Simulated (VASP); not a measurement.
# ZrSiRu (P-62m) in VASP: further runs

The runs below take ZrSiRu through single point, relaxation of shape and atoms at fixed volume, with PBEsol.

All numbers are computed with VASP 6.6.1; they aren't measurements. Logs are shortened: lines on timing, memory, paths and dates and some standing lists are left out, and cuts for length are marked.

## Step 1: The cell of the first run

Symmetry: P-62m, No. 189, hexagonal system. Conventional cell: a = 6.646 Å, b = 6.646 Å, c = 3.665 Å, α = 90.00°, β = 90.00°, γ = 120.00°. Zr (site symmetry m2m) has 5 Si at 2.71 to 2.75 Å and 6 Ru at 2.92 to 3.02 Å and 4 Zr at 3.47 Å within 3.6 Å. Within 3.2 Å of Si (site symmetry -62m) lie 6 Ru at 2.44 Å and 3 Zr at 2.75 Å. Si (site symmetry -6) has 3 Ru at 2.57 Å and 6 Zr at 2.71 Å within 3.4 Å. Within 3.2 Å of Ru (site symmetry m2m) lie 4 Si at 2.44 to 2.57 Å and 2 Ru at 2.80 Å and 6 Zr at 2.92 to 3.02 Å.

## Step 2: Single point, PBEsol

The input, INCAR:

```
PREC = Accurate
ENCUT = 520
EDIFF = 1E-6
ISMEAR = 0
SIGMA = 0.1
LREAL = False
LASPH = True
NELM = 100
ALGO = Fast
ISIF = 2
LWAVE = False
LCHARG = False
GGA = PS
NBANDS = 55
```

The input, KPOINTS:

```
regular mesh
0
Gamma
  6 6 6
```

The input, POSCAR:

```
ZrSiRu
1.0
    6.6455591439      0.0000000000      0.0000000000
   -3.3227795720      5.7552230410      0.0000000000
    0.0000000000      0.0000000000      3.6654168020
Zr Si Ru
3 3 3
Direct
    0.5855807005      0.0000000000      0.5000000000
    0.4144192995      0.4144192995      0.5000000000
    0.0000000000      0.5855807005      0.5000000000
    0.0000000000      0.0000000000      0.5000000000
    0.3333333333      0.6666666667      0.0000000000
    0.6666666667      0.3333333333      0.0000000000
    0.2434119098      0.0000000000      0.0000000000
    0.7565880902      0.7565880902      0.0000000000
    0.0000000000      0.2434119098      0.0000000000
```

Potentials or basis: VASP PAW PBE potentials, release 64 (Zr_sv, Si, Ru_pv).

Started as:

```
cat potpaw_PBE.64/Zr_sv/POTCAR potpaw_PBE.64/Si/POTCAR potpaw_PBE.64/Ru_pv/POTCAR > POTCAR
mpirun -np 1 vasp_std > vasp.out
```

OUTCAR:

```text
PREC = Accurate
   ENCUT = 520
   EDIFF = 1E-6
   ISMEAR = 0
   LREAL = False
   LASPH = True
   NELM = 100
   ISIF = 2
   GGA = PS

 ion  position               nearest neighbor table
   1  0.586  0.000  0.500-   6 2.71   6 2.71   5 2.71   5 2.71   4 2.75   7 2.92   7 2.92   9 3.02
                             9 3.02   8 3.02   8 3.02   3 3.47   3 3.47   2 3.47   2 3.47
   2  0.414  0.414  0.500-   6 2.71   6 2.71   5 2.71   5 2.71   4 2.75   8 2.92   8 2.92   9 3.02
                             9 3.02   7 3.02   7 3.02   3 3.47   3 3.47   1 3.47   1 3.47
   3  0.000  0.586  0.500-   5 2.71   5 2.71   6 2.71   6 2.71   4 2.75   9 2.92   9 2.92   8 3.02
                             8 3.02   7 3.02   7 3.02   2 3.47   1 3.47   2 3.47   1 3.47
   4  0.000  0.000  0.500-   7 2.44   7 2.44   8 2.44   8 2.44   9 2.44   9 2.44   1 2.75   2 2.75
                             3 2.75
   5  0.333  0.667  0.000-   7 2.57   9 2.57   8 2.57   3 2.71   3 2.71   1 2.71   1 2.71   2 2.71
                             2 2.71
   6  0.667  0.333  0.000-   9 2.57   7 2.57   8 2.57   1 2.71   1 2.71   3 2.71   3 2.71   2 2.71
                             2 2.71
   7  0.243  0.000  0.000-   4 2.44   4 2.44   5 2.57   6 2.57   8 2.80   9 2.80   1 2.92   1 2.92
                             3 3.02   3 3.02   2 3.02   2 3.02
   8  0.757  0.757  0.000-   4 2.44   4 2.44   5 2.57   6 2.57   7 2.80   9 2.80   2 2.92   2 2.92
                             3 3.02   3 3.02   1 3.02   1 3.02
   9  0.000  0.243  0.000-   4 2.44   4 2.44   6 2.57   5 2.57   7 2.80   8 2.80   3 2.92   3 2.92
                             2 3.02   2 3.02   1 3.02   1 3.02

  LATTYP: Found a hexagonal cell.
 ALAT       =     6.6455591439
 C/A-ratio  =     0.5515588264

  Lattice vectors:

 A1 = (   6.6455591439,   0.0000000000,   0.0000000000)
 A2 = (  -3.3227795720,   5.7552230410,   0.0000000000)
 A3 = (   0.0000000000,   0.0000000000,   3.6654168020)

Analysis of symmetry for initial positions (statically):
=====================================================================
 Subroutine PRICEL returns:
 Original cell was already a primitive cell.

 Routine SETGRP: Setting up the symmetry group for a
 hexagonal supercell.

 Subroutine GETGRP returns: Found 12 space group operations
 (whereof 12 operations were pure point group operations)
 out of a pool of 24 trial point group operations.

The static configuration has the point symmetry D_3h.

Analysis of symmetry for dynamics (positions and initial velocities):
=====================================================================
 Subroutine PRICEL returns:
 Original cell was already a primitive cell.

 Routine SETGRP: Setting up the symmetry group for a
 hexagonal supercell.

 Subroutine GETGRP returns: Found 12 space group operations
 (whereof 12 operations were pure point group operations)
 out of a pool of 24 trial point group operations.

The dynamic configuration has the point symmetry D_3h.

 Subroutine INISYM returns: Found 12 space group operations
 (whereof 12 operations are pure point group operations),
 and found     1 'primitive' translations

----------------------------------------------------------------------------------------

                                     Primitive cell

  volume of cell :     140.1900

  direct lattice vectors                    reciprocal lattice vectors
     6.645559144  0.000000000  0.000000000     0.150476428  0.086877606  0.000000000
    -3.322779572  5.755223041  0.000000000     0.000000000  0.173755212  0.000000000
     0.000000000  0.000000000  3.665416802     0.000000000  0.000000000  0.272820270

  length of vectors
     6.645559144  6.645559144  3.665416802     0.173755212  0.173755212  0.272820270

  position of ions in fractional coordinates (direct lattice)
     0.585580701  0.000000000  0.500000000
     0.414419299  0.414419299  0.500000000
     0.000000000  0.585580701  0.500000000
     0.000000000  0.000000000  0.500000000
     0.333333333  0.666666667  0.000000000
     0.666666667  0.333333333  0.000000000
     0.243411910  0.000000000  0.000000000
     0.756588090  0.756588090  0.000000000
     0.000000000  0.243411910  0.000000000

  ion indices of the primitive-cell ions
   primitive index   ion index
                 1           1
                 2           2
                 3           3
                 4           4
                 5           5
                 6           6
                 7           7
                 8           8
                 9           9

----------------------------------------------------------------------------------------

 KPOINTS: regular mesh

Automatic generation of k-mesh.
 Grid dimensions read from file:
 generate k-points for:    6    6    6

 Generating k-lattice:

  Cartesian coordinates                     Fractional coordinates (reciprocal lattice)
     0.025079405  0.014479601  0.000000000     0.166666667  0.000000000  0.000000000
     0.000000000  0.028959202  0.000000000     0.000000000  0.166666667  0.000000000
     0.000000000  0.000000000  0.045470045     0.000000000  0.000000000  0.166666667

  Length of vectors
     0.028959202  0.028959202  0.045470045

  Shift w.r.t. Gamma in fractional coordinates (k-lattice)
     0.000000000  0.000000000  0.000000000

 Subroutine IBZKPT returns following result:
 ===========================================

 Found     28 irreducible k-points:

 Following reciprocal coordinates:
            Coordinates               Weight
  0.000000  0.000000  0.000000      1.000000
  0.166667  0.000000  0.000000      6.000000
  0.333333  0.000000  0.000000      6.000000
  0.500000  0.000000  0.000000      3.000000
  0.166667  0.166667  0.000000      6.000000
  0.333333  0.166667  0.000000     12.000000
[... 16 lines left out ...]
  0.166667  0.000000  0.500000      6.000000
  0.333333  0.000000  0.500000      6.000000
 [... further k-points ...]
   k-points           NKPTS =     28   k-points in BZ     NKDIM =     28   number of bands    NBANDS=     55
   number of dos      NEDOS =    301   number of ions     NIONS =      9
   total plane-waves  NPLWV =  70000
   dimension x,y,z NGX =    50 NGY =   50 NGZ =   28
   dimension x,y,z NGXF=   100 NGYF=  100 NGZF=   56
   ions per type =               3   3   3
   NGX,Y,Z   is equivalent  to a cutoff of  12.51, 12.51, 12.70 a.u.
   NGXF,Y,Z  is equivalent  to a cutoff of  25.02, 25.02, 25.40 a.u.
 SYSTEM =  unknown system
   PREC   = accura    normal or accurate (medium, high low for compatibility)
   ISTART =      0    job   : 0-new  1-cont  2-samecut
   ICHARG =      2    charge: 1-file 2-atom 10-const
   ISPIN  =      1    spin polarized calculation?
   LNONCOLLINEAR =      F non collinear calculations
   LSORBIT =      F    spin-orbit coupling
   LASPH  =      T    aspherical Exc in radial PAW
   ENCUT  =  520.0 eV  38.22 Ry    6.18 a.u.  12.36 12.36  6.82*2*pi/ulx,y,z
   NELM   =    100;   NELMIN=  2; NELMDL= -5     # of ELM steps
   EDIFF  = 0.1E-05   stopping-criterion for ELM
   LREAL  =      F    real-space projection
   EDIFFG = 0.1E-04   stopping-criterion for IOM
   NSW    =      0    number of steps for IOM
   IBRION =     -1    ionic relax: 0-MD 1-quasi-New 2-CG
   NFREE  =      0    steps in history (QN), initial steepest desc. (CG)
   ISIF   =      2    stress and relaxation
   ISYM   =      2    0-nonsym 1-usesym 2-fastsym
   POTIM  = 0.5000    time-step for ionic-motion
   TEBEG  =    0.0;   TEEND  =   0.0 temperature during run
   PSTRESS=    0.0 pullay stress
   NELECT =      90.0000    total number of electrons
   NUPDOWN=      -1.0000    fix difference up-down
   EMIN   =  10.00;   EMAX   =-10.00  energy-range for DOS
   EFERMI =   0.00;   METHOD = LEGACY
   ISMEAR =     0;   SIGMA  =   0.10  broadening in eV -4-tet -1-fermi 0-gaus
   EFERMI_NEDOS =   21; number of points for ismear=-14 and -15
   IALGO  =     68    algorithm
   IMIX   =      4    mixing-type and parameters
     AMIX     =   0.40;   BMIX     =  1.00
     AMIX_MAG =   1.60;   BMIX_MAG =  1.00
  volume/ion in A,a.u.               =      15.58       105.12
  Fermi-wavevector in a.u.,A,eV,Ry     =   1.412266  2.668797 27.136774  1.994497
  Thomas-Fermi vector in A             =   2.534033
   LORBIT       =      0    0 simple, 1 ext, 2 COOP (PROOUT), +10 PAW based schemes
   GGA     = PS    functional components
   LHFCALC =     F    Hartree Fock is set to
   AEXX    =    0.0000 exact exchange contribution
   IVDW    =     0    specifies the selected vdW correction
   LEPSILON=     F    determine dielectric tensor
   LRPA    =     F    only Hartree local field effects (RPA)
 non-spin polarized calculation
 RMM-DIIS sequential band-by-band and
 Gauss-broadening in eV      SIGMA  =   0.10
  energy-cutoff  :      520.00
  volume of cell :      140.19
 maximum number of plane-waves:      3818
 NGX is ok and might be reduce to    50
   NGX = 25   NGY = 25   NGZ = 13

 number of electron      89.9999992 magnetization

 Free energy of the ion-electron system (eV)
  ---------------------------------------------------
  ext. energy  EPLUGINS =         0.00000000
  ---------------------------------------------------
  free energy    TOTEN  =       -83.87596967 eV

  energy without entropy =      -83.86567454  energy(sigma->0) =      -83.87082211

 E-fermi :  11.2341     XC(G=0): -12.5076

 val. band max:       11.2039632748   @ k =   0.1667   0.0000   0.0000
 cond. band min:      11.2487370141   @ k =   0.0000   0.0000   0.3333
 fundamental gap:      0.0447737394
 Fermi energy:        11.2341496730

 k-point     1 :       0.0000    0.0000    0.0000
  band No.  band energies     occupation
      1     -37.4900      2.00000
      2     -37.4616      2.00000
      3     -37.4616      2.00000
      4     -31.6177      2.00000
      5     -31.4409      2.00000
      6     -31.4409      2.00000
[... 47 lines left out ...]
     54      13.7059      0.00000
     55      14.1292      0.00000

 k-point     2 :       0.1667    0.0000    0.0000
  band No.  band energies     occupation
      1     -37.4884      2.00000
      2     -37.4633      2.00000
      3     -37.4615      2.00000
      4     -31.6174      2.00000
      5     -31.4417      2.00000
      6     -31.4413      2.00000
[... 47 lines left out ...]
     54      13.9342      0.00000
     55      13.9873      0.00000

 k-point     3 :       0.3333    0.0000    0.0000
  band No.  band energies     occupation
      1     -37.4843      2.00000
      2     -37.4677      2.00000
      3     -37.4613      2.00000
      4     -31.6167      2.00000
      5     -31.4434      2.00000
      6     -31.4422      2.00000
[... 1152 lines left out ...]
 k-point    23 :       0.1667    0.0000    0.5000
  band No.  band energies     occupation
      1     -37.4796      2.00000
      2     -37.4522      2.00000
      3     -37.4505      2.00000
      4     -31.6146      2.00000
      5     -31.4434      2.00000
      6     -31.4429      2.00000
[... 47 lines left out ...]
     54      13.8192      0.00000
     55      14.2153      0.00000

 k-point    24 :       0.3333    0.0000    0.5000
  band No.  band energies     occupation
      1     -37.4747      2.00000
      2     -37.4569      2.00000
      3     -37.4507      2.00000
      4     -31.6144      2.00000
      5     -31.4433      2.00000
      6     -31.4419      2.00000
[... 47 lines left out ...]
     54      13.9681      0.00000
     55      14.5865      0.00000

 [... further k-points ...]
[... 5 lines left out ...]
  --------------------------------------------------------------------------------------
  -------------------------------------------------------------------------------------
  Total        0.1690351      0.1690351      0.1159568     -0.0000000      0.0000000     -0.0000000
  in kB        1.9318367      1.9318367      1.3252255     -0.0000000      0.0000000     -0.0000000
  external PRESSURE =       1.7296330 kB  Pullay stress =       0.0000000 kB

 VOLUME and BASIS-vectors are now :
 -----------------------------------------------------------------------------
  energy-cutoff  :      520.00
  volume of cell :      140.19
      direct lattice vectors                 reciprocal lattice vectors
     6.645559144  0.000000000  0.000000000     0.150476428  0.086877606  0.000000000
    -3.322779572  5.755223041  0.000000000     0.000000000  0.173755212  0.000000000
     0.000000000  0.000000000  3.665416802     0.000000000  0.000000000  0.272820270

 POSITION                                       TOTAL-FORCE (eV/Angst)
 -----------------------------------------------------------------------------------
      3.89151      0.00000      1.83271        -0.004182     -0.000000     -0.000000
      1.37702      2.38508      1.83271         0.002091      0.003621     -0.000000
     -1.94576      3.37015      1.83271         0.002091     -0.003621     -0.000000
      0.00000      0.00000      1.83271         0.000000     -0.000000     -0.000000
     -0.00000      3.83682      0.00000         0.000000     -0.000000     -0.000000
      3.32278      1.91841      0.00000         0.000000     -0.000000     -0.000000
      1.61761      0.00000      0.00000         0.014347     -0.000000     -0.000000
      2.51398      4.35433      0.00000        -0.007173     -0.012425      0.000000
     -0.80880      1.40089      0.00000        -0.007173      0.012425     -0.000000
 -----------------------------------------------------------------------------------
    total drift:                                0.000001      0.000002     -0.000000

  FREE ENERGIE OF THE ION-ELECTRON SYSTEM (eV)
  ---------------------------------------------------
  free  energy   TOTEN  =       -83.8759696743 eV

  energy  without entropy=      -83.8656745415  energy(sigma->0) =      -83.87082211
```

Wall time 3.2 min (1 thread of Intel Xeon 6975P-C (Granite Rapids), shared host); peak memory 0.36 GiB.

Results:

* Free energy: -83.8760 eV
* Pressure: 0.2 GPa
* Largest force: 0.014 eV/Å
* Band gap on the k mesh: zero (band 45 reaches 11.79 eV, above the bottom of band 46 at 10.50 eV)

Forces in eV/Å, atoms in the order of the input:
```
Zr  -0.004  0.000  0.000
Zr   0.002  0.004  0.000
Zr   0.002 -0.004  0.000
Si   0.000  0.000  0.000
Si   0.000  0.000  0.000
Si   0.000  0.000  0.000
Ru   0.014  0.000  0.000
Ru  -0.007 -0.012  0.000
Ru  -0.007  0.012  0.000
```

Levels at points of the mesh, in eV from the Fermi level:
```tsv
k point	band 42	band 43	band 44	band 45	band 46	band 47	band 48	band 49
(0.00, 0.00, 0.00)	-1.64	-0.27	0.13	0.13	0.26	0.47	0.50	1.09
(0.50, 0.00, 0.00)	-1.18	-1.12	-0.85	-0.31	0.08	0.46	0.70	1.11
(0.00, 0.00, 0.50)	-1.23	-1.12	-0.95	-0.95	-0.47	-0.47	0.62	1.37
(0.50, 0.00, 0.50)	-1.53	-1.33	-1.23	-1.14	-0.69	-0.64	0.62	1.63
```

Caveat: the PAW data sets were made with another functional, which shifts forces and pressure a little.

(Continued in part 2 of 3.)
